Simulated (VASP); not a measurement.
# Mg3Sb2: structure and properties in VASP, part 2 of 2

How well does LDA reproduce what experiment finds for Mg3Sb2? The cell is relaxed first, and properties follow on it. The start is a cell from a database of measured crystal structures.

VASP 6.6.1; LDA; plane waves and PAW (Mg, Sb).

Still holding for the runs below: The gap is under twice the smearing width, so the edge states are partly filled and the run can't tell a small gap from a semimetal.

So far, gap on the k-mesh (eV): step 2 (full relaxation (LDA)) 0.147; step 4 (single point with fields (LDA)) 0.147; step 6 (density of states (LDA)) 0.154; step 7 (zone-centre phonons (LDA)) 0.202; step 8 (volume scan with LDA, volume scale 0.94) 0.0607.

The database entry behind the starting cell differs from later determinations by our own check (about 0.5 % long), so it need not match the best structure at ambient conditions.

## (9) Volume scan with LDA, volume scale 0.96

File INCAR:

```
SYSTEM = Mg3Sb2
PREC = Accurate
ENCUT = 400
EDIFF = 1E-06
NELM = 100
ISMEAR = 1
SIGMA = 0.2
LREAL = .FALSE.
ALGO = Normal
GGA = CA
NBANDS = 14
LORBIT = 11
LWAVE = .FALSE.
LCHARG = .FALSE.
KPAR = 4
ISIF = 2
```

File POSCAR:

```
Mg3Sb2
1.0
    4.4385222697      0.0000000000      0.0000000000
   -2.2192611348      3.8438730408      0.0000000000
    0.0000000000      0.0000000000      7.0208351252
Mg Sb
3 2
Direct
    0.3333333333      0.6666666667      0.6322715899
    0.6666666667      0.3333333333      0.3677284101
    0.0000000000      0.0000000000      0.0000000000
    0.3333333333      0.6666666667      0.2243603282
    0.6666666667      0.3333333333      0.7756396718
```

File KPOINTS:

```
Automatic mesh
0
Gamma
6 6 3
0 0 0
```

Potentials, in the order of the species: Mg and Sb (LDA family, release 64).

Launch:

```
$ mpirun -np 4 vasp_std
```

The job ended after 7.2 s (4 MPI ranks of Intel Xeon Platinum 8259CL at 2.50GHz (Skylake/Cascade Lake), shared host; peak memory 0.67 GiB).

This step gave:

| Item | Value |
| --- | --- |
| free energy (TOTEN) | -17.03 eV |
| energy at zero smearing | -17.03 eV |
| Fermi energy | 5.186 eV |
| pressure | 2.197 GPa |
| gap on the k-mesh | 0.09140 eV |
| least direct gap on the k-mesh | 1.295 eV |

Force by atom:

```
atom  x (eV/Å)  y (eV/Å)  z (eV/Å)   size
 Mg1     0.000     0.000    -0.019  0.019
 Mg2     0.000     0.000     0.019  0.019
 Mg3     0.000     0.000     0.000  0.000
 Sb4     0.000     0.000    -0.100  0.100
 Sb5     0.000     0.000     0.100  0.100
```

The pressure falls from 3.51 to 2.20 GPa.

The run ends at a pressure of 2.20 GPa, with forces up to 0.10 eV/Å.

## (10) Volume scan with LDA, volume scale 0.98

INCAR is that of step 9.

POSCAR: that of step 9 with these lines changed.

```diff
@@ -2,5 +2,5 @@
 1.0
-    4.4385222697      0.0000000000      0.0000000000
-   -2.2192611348      3.8438730408      0.0000000000
-    0.0000000000      0.0000000000      7.0208351252
+    4.4691337354      0.0000000000      0.0000000000
+   -2.2345668677      3.8703833478      0.0000000000
+    0.0000000000      0.0000000000      7.0692562079
 Mg Sb
```

KPOINTS is that of step 9.

Launch:

```
$ mpirun -np 4 vasp_std
```

The job ended after 7.4 s (4 MPI ranks; peak memory 0.68 GiB).

The pressure falls from 2.20 to 1.02 GPa.

The run ends at a pressure of 1.02 GPa, with forces up to 0.048 eV/Å.

## (11) Volume scan with LDA, volume scale 1

INCAR is that of step 10.

POSCAR: that of step 10 with these lines changed.

```diff
@@ -2,5 +2,5 @@
 1.0
-    4.4691337354      0.0000000000      0.0000000000
-   -2.2345668677      3.8703833478      0.0000000000
-    0.0000000000      0.0000000000      7.0692562079
+    4.4993315010      0.0000000000      0.0000000000
+   -2.2496657505      3.8965353799      0.0000000000
+    0.0000000000      0.0000000000      7.1170229015
 Mg Sb
```

KPOINTS is that of step 10.

Launch:

```
$ mpirun -np 4 vasp_std
```

Wall time 7.2 s (4 MPI ranks); peak memory 0.67 GiB.

The pressure falls from 1.02 to -0.04 GPa.

The run ends at a pressure of -0.04 GPa, with forces up to 0.0027 eV/Å.

## (12) Volume scan with LDA, volume scale 1.02

INCAR is that of step 11.

POSCAR: that of step 11 with these lines changed.

```diff
@@ -2,5 +2,5 @@
 1.0
-    4.4993315010      0.0000000000      0.0000000000
-   -2.2496657505      3.8965353799      0.0000000000
-    0.0000000000      0.0000000000      7.1170229015
+    4.5291292667      0.0000000000      0.0000000000
+   -2.2645646334      3.9223410020      0.0000000000
+    0.0000000000      0.0000000000      7.1641568771
 Mg Sb
```

KPOINTS is that of step 11.

Launch:

```
$ mpirun -np 4 vasp_std
```

Wall time 7.6 s (4 MPI ranks); peak memory 0.66 GiB.

The pressure falls from -0.04 to -1.00 GPa.

The run ends at a pressure of -1.00 GPa, with forces up to 0.045 eV/Å.

## (13) Volume scan with LDA, volume scale 1.04

INCAR is that of step 12.

POSCAR: that of step 12 with these lines changed.

```diff
@@ -2,5 +2,5 @@
 1.0
-    4.5291292667      0.0000000000      0.0000000000
-   -2.2645646334      3.9223410020      0.0000000000
-    0.0000000000      0.0000000000      7.1641568771
+    4.5585400211      0.0000000000      0.0000000000
+   -2.2792700106      3.9478114625      0.0000000000
+    0.0000000000      0.0000000000      7.2106786799
 Mg Sb
```

KPOINTS is that of step 12.

Launch:

```
$ mpirun -np 4 vasp_std
```

The job ended after 7.6 s (4 MPI ranks; peak memory 0.67 GiB; 26 s of CPU time).

The pressure falls from -1.00 to -1.87 GPa.

The run ends at a pressure of -1.87 GPa, with forces up to 0.087 eV/Å.

## (14) Volume scan with LDA, volume scale 1.06

A prediction first. A parabola through the 6 pressures of evenly scaled cells so far, P = -0.05 -50.7 t +110 t² GPa with t = ln(V/V₁) and V₁ the volume at scale 1, gives -2.63 GPa at t = +0.0583.

INCAR is that of step 13.

POSCAR: that of step 13 with these lines changed.

```diff
@@ -2,5 +2,5 @@
 1.0
-    4.5585400211      0.0000000000      0.0000000000
-   -2.2792700106      3.9478114625      0.0000000000
-    0.0000000000      0.0000000000      7.2106786799
+    4.5875760907      0.0000000000      0.0000000000
+   -2.2937880454      3.9729574364      0.0000000000
+    0.0000000000      0.0000000000      7.2566078078
 Mg Sb
```

KPOINTS is that of step 13.

Launch:

```
$ mpirun -np 4 vasp_std
```

Wall time 7.8 s (4 MPI ranks); peak memory 0.69 GiB; 26 s of CPU time.

The pressure falls from -1.87 to -2.65 GPa. The parabola predicted -2.63 GPa, +0.03 GPa off.

## (15) Comparing the runs

Times are for 4 MPI ranks of Intel Xeon Platinum 8259CL at 2.50GHz (Skylake/Cascade Lake), shared host. The series side by side:

```
no.  volume scale  energy above the lowest point (meV/atom)  pressure (GPa)   time  memory (GiB)
  1          0.94                                     15.35           3.511  7.6 s          0.66
  2          0.96                                      6.48           2.197  7.2 s          0.67
  3          0.98                                       1.5           1.018  7.4 s          0.68
  4             1                                         0        -0.04357  7.2 s          0.67
  5          1.02                                      1.63          -1.003  7.6 s          0.66
  6          1.04                                       6.1          -1.870  7.6 s          0.67
  7          1.06                                     13.13          -2.654  7.8 s          0.69
```

## (16) Fit for LDA

This step: Birch-Murnaghan fit, LDA; plane waves and PAW (VASP 6.6.1).

Derived from the runs above.

Numbers from this step:

| Quantity | Value |
| --- | --- |
| pressure derivative of the bulk modulus | 4.215 |
| r.m.s. error of the fit | 4.11e-6 eV/atom |
| minimum inside the sampled range | yes |
| bulk modulus | 50.53 GPa |
| equilibrium volume of the fit | 24.94 Å³/atom |

Table of energy above the fitted minimum by volume:

```csv
volume (Å³/atom),energy above the fitted minimum (eV/atom)
23.46,0.0154
23.96,0.00649
24.46,0.00151
24.95,7.7e-6
25.45,0.00164
25.95,0.00611
26.45,0.0131
```

The fitted volume lies -0.08 % from the relaxed one. The atoms bear forces along the scan, since they were held; freeing them would lower the modulus.

## (17) Outcome

```yaml
relaxed_volume: 24.95 Å³/atom
relaxed_conventional_cell_a_b_c: 4.499, 4.499, 7.117 Å; angles 90.0, 90.0, 120.0°
space_group_after_relaxing_within_0p02_a: P-3m1 (No. 164)
band_gap: 0.147 eV, indirect (least direct gap of that run 1.22 eV)
gap_among_the_points_of_the_dos_mesh_alone_an_upper_bound: 0.154 eV
highest_zone_centre_mode: 251 cm⁻¹
bulk_modulus_from_the_fit: 50.5 GPa
volume_from_the_fit: 24.9 Å³/atom
```

What this shows: With LDA, Mg3Sb2 relaxes to 24.95 Å³/atom in space group P-3m1 (held by the symmetry of the run), has an indirect gap of 0.147 eV and has a bulk modulus of 50.5 GPa at fixed shape and positions, an upper bound. Against the listed cell the volume lies -5.3 % (a -1.8 %, c -1.8 %). Bands along the symmetry lines (LDA): The path shows an indirect gap of 0.15 eV (valence top at Γ, conduction bottom at K). The least direct gap is 1.22 eV. Zone-centre phonons (LDA): The highest mode in this list at Γ, 251.3 cm⁻¹, is mostly motion of Mg (97 % of the kinetic energy). Spin-orbit coupling is left out, and with elements this heavy it would split and shift bands near the edges, and it can change the kind of a small gap. Modes at Γ alone can't show that the crystal is stable at other wave vectors, and the LO-TO splitting is not included. No search among competing phases was made, and a listed structure need not be the one stable at ambient conditions. All values are for a static lattice at zero temperature.

Comparison with the measured values:

```
              quantity  measured             LDA
lattice constant a (Å)   4.56187  4.499 (-1.4 %)
lattice constant c (Å)   7.22944  7.117 (-1.6 %)
```

Measured values from pmc:6226478 (2018).

**Verdict.** The lattice constant a is off by -1.4 %: fair agreement. The lattice constant c is off by -1.6 %: fair agreement. The grades are ours: good and fair within 0.7 and 1.5 % for the lattice constant a and 0.8 and 2 % for the lattice constant c. For lattice constants the calculation has a static lattice, without zero-point motion or thermal expansion (measured at up to 299 K).

[Lines on the potential files, build, host, timing and source positions are cut from VASP's logs without a mark.]

[Logs are printed without paths, hosts, clocks, repeated set-up lines and the standing remarks that a program may print on its own settings, such as how far it seeks lower states.]

[Hosts, paths, dates, database ids (printed as entryN), source tags and the programs' standing remarks are cut or masked in the printed files.]

[A measured line is paired with the nearest computed mode of its activity, which favours agreement.]

[In band tables of VASP the shares of atoms and orbitals are scaled to a sum of 1 inside the atoms' spheres.]
